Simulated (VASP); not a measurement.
# Driving VASP from ASE on InP, part 3 of 3

Do ASE scripts that read InP from different structure formats give one answer, and do several routes find one equilibrium volume? All runs use LDA. Left out of this account: 1 further run (self-consistent run: a reference on another mesh). The start is a cell from a database of measured crystal structures.

VASP 6.6.1; LDA; plane waves and PAW (In_d, P).

So far. Step 4 (Relaxing cell and atoms (LDA, through ASE)): It ends with forces that vanish by symmetry and a pressure of 0.02 GPa. Step 5 (Equation of state by an ASE loop (LDA)): The fitted volume lies +0.05 % from the relaxed one.

**6. Relaxation driven by ASE (LDA) (continued)**

Parts of OUTCAR (step 6):

```text
   ENCUT  =  400.0 eV  29.40 Ry    5.42 a.u.   6.72  6.72  6.72*2*pi/ulx,y,z

   NELECT =      18.0000    total number of electrons

 E-fermi :   5.5448

 k-point     1 :       0.0000    0.0000    0.0000
  band No.  band energies     occupation
    ...
      5      -8.8520      2.00000
      6      -6.4587      2.00000
      7       5.2128      1.99739
      8       5.2128      1.99739
      9       5.2128      1.99739
     10       5.8197      0.00815
     11       9.1731      0.00000
     12       9.1731      0.00000
     13       9.1731      0.00000
     14      13.5799      0.00000
    ...

  Total        0.0104443      0.0104443      0.0104443     -0.0000000      0.0000000     -0.0000000
  in kB        0.3385021      0.3385021      0.3385021     -0.0000000      0.0000000     -0.0000000
  external PRESSURE =       0.3385021 kB  Pullay stress =       0.0000000 kB

 POSITION                                       TOTAL-FORCE (eV/Angst)
 -----------------------------------------------------------------------------------
      0.00000      0.00000      0.00000         0.000000      0.000000      0.000000
      1.45648      1.45648      1.45648        -0.000000     -0.000000     -0.000000
 -----------------------------------------------------------------------------------
    total drift:                               -0.000000     -0.000000     -0.000000

  FREE ENERGIE OF THE ION-ELECTRON SYSTEM (eV)
  ---------------------------------------------------
  free  energy   TOTEN  =        -9.6685742074 eV

  energy  without entropy=       -9.6685571584  energy(sigma->0) =       -9.66856568

[... 4 parts as in an earlier step ...]

[... 12 further parts left out ...]
```

Numbers from this step:

```yaml
optimizer_steps: 2
volume_after_bfgs: 24.72 Å³/atom
```

**7. The runs together**

| run | atoms | mesh | energy (eV/atom) | pressure (GPa) |
| --- | --- | --- | --- | --- |
| ASE, structure read from an extended xyz file | 2 | 7×7×7 | -4.83203 | -1.459 |
| ASE, structure read from a CIF with its space group | 8 | 4×4×4 | -4.83332 | -1.455 |

**8. Self-consistent run (LDA, through ASE), changed input**

This run is made with a changed input; what comes of it follows.

Input file run.py:

```python
import numpy as np
from ase.calculators.vasp import Vasp
from ase import Atoms
from ase.dft.bandgap import bandgap

atoms = Atoms(['In', 'P'],
              cell=[[0.0, 2.93435, 2.93435], [2.93435, 0.0, 2.93435], [2.93435, 2.93435, 0.0]],
              scaled_positions=[[0.0, 0.0, 0.0], [0.25, 0.25, 0.25]],
              pbc=True)

calc = Vasp(
    xc='lda',
    pp='LDA',
    prec='Accurate',
    encut=400,
    ediff=1e-06,
    nelm=89,
    ismear=-1,
    sigma=0.05,
    lreal=False,
    algo='Normal',
    nbands=15,
    lorbit=11,
    lwave=False,
    lcharg=False,
    kpar=2,
    isif=2,
    imix=1,
    amix=3.0,
    bmix=0.0001,
    pp_version='64',
    setups={'In': '_d', 'P': ''},
    kpts=(7, 7, 7),
    gamma=True,
    txt='vasp.out',
)
atoms.calc = calc

print("energy (eV):", round(atoms.get_potential_energy(), 6))
print("Fermi level (eV):", round(calc.get_fermi_level(), 4))
print("forces (eV/A):")
print(np.round(atoms.get_forces(), 4))
print("stress (GPa, Voigt, tension positive):", np.round(atoms.get_stress() * 160.21766, 3))
gap, p1, p2 = bandgap(calc, direct=False)
print("gap on the mesh (eV):", round(gap, 4))
```

PAW data sets: In_d and P (LDA family, release 64).

On the command line:

```bash
> export ASE_VASP_COMMAND="mpirun -np 2 vasp_std"
> python run.py
```

Output:

```text
1
```

It took 12 s on 2 MPI ranks of AMD EPYC 7R43, shared host.

The INCAR that ASE wrote:

```
AMIX = 3.000000
BMIX = 0.000100
ENCUT = 400.000000
SIGMA = 0.050000
EDIFF = 1.00e-06
ALGO = Normal
PREC = Accurate
IMIX = 1
ISIF = 2
ISMEAR = -1
KPAR = 2
LORBIT = 11
NBANDS = 15
NELM = 89
LCHARG = .FALSE.
LWAVE = .FALSE.
LREAL = .FALSE.
```

ASE turned this into the KPOINTS:

```
KPOINTS created by Atomic Simulation Environment
0
Gamma
7 7 7
0 0 0
```

vasp.out:

```text
[... set-up lines as in an earlier step ...]
 entering main loop
       N       E                     dE             d eps       ncg     rms          rms(c)
[... 5 cycles as in an earlier step ...]
DAV:   6    -0.227390465419E+02   -0.12640E+02   -0.54053E+01   900   0.124E+02    0.168E+01
DAV:   7    -0.638878611714E+03   -0.61614E+03   -0.34190E+03  1137   0.399E+02    0.474E+02
DAV:   8    -0.189693121199E+05   -0.18330E+05   -0.10778E+05   911   0.278E+03    0.378E+03
 -----------------------------------------------------------------------------
|                                                                             |
|     EEEEEEE  RRRRRR   RRRRRR   OOOOOOO  RRRRRR      ###     ###     ###     |
|     E        R     R  R     R  O     O  R     R     ###     ###     ###     |
|     E        R     R  R     R  O     O  R     R     ###     ###     ###     |
|     EEEEE    RRRRRR   RRRRRR   O     O  RRRRRR       #       #       #      |
|     E        R   R    R   R    O     O  R   R                               |
|     E        R    R   R    R   O     O  R    R      ###     ###     ###     |
|     EEEEEEE  R     R  R     R  OOOOOOO  R     R     ###     ###     ###     |
|                                                                             |
|     ERROR FEXCP: supplied Exchange-correletion table                        |
|      is too small, maximal index : 4032                                     |
|                                                                             |
|       ---->  I REFUSE TO CONTINUE WITH THIS SICK JOB ... BYE!!! <----       |
|                                                                             |
 -----------------------------------------------------------------------------
```

The run ended with an error.

VASP's message: “ERROR FEXCP: supplied Exchange-correletion table is too small, maximal index : 4032”. No number of this run is used.

The fault in the input: mixing far too strong (IMIX = 1, AMIX = 3.0 and BMIX = 0.0001). Lower AMIX to 0.4 or under and return to the default mixer.

**9. Results**

- energy, ASE, structure read from an extended xyz file: -4.83203 eV/atom
- energy, ASE, structure read from a CIF with its space group: -4.83332 eV/atom
- volume from VASP's own relaxation: 24.74 Å³/atom
- volume from the fit of the ASE volume loop: 24.75 Å³/atom
- volume from BFGS in ASE: 24.72 Å³/atom

In words: With the structure read from a CIF with its space group, ASE's run differs from the first script by -1.3 meV an atom, on the larger cell and its own mesh. The routes to the equilibrium volume agree within 0.15 %. VASP's relaxation keeps the plane waves of its start, while ASE starts VASP afresh at each cell, and a loop at fixed shape can't relax anything but the volume.

[Lines on the potential files, build, host, timing and source positions are cut from VASP's logs without a mark.]

[Logs are printed without paths, hosts, clocks, repeated set-up lines and the standing remarks that a program may print on its own settings, such as how far it seeks lower states.]

[Hosts, paths, dates, database ids (printed as entryN), source tags and the programs' standing remarks are cut or masked in the printed files.]

[A measured line is paired with the nearest computed mode of its activity, which favours agreement.]

[In band tables of VASP the shares of atoms and orbitals are scaled to a sum of 1 inside the atoms' spheres.]
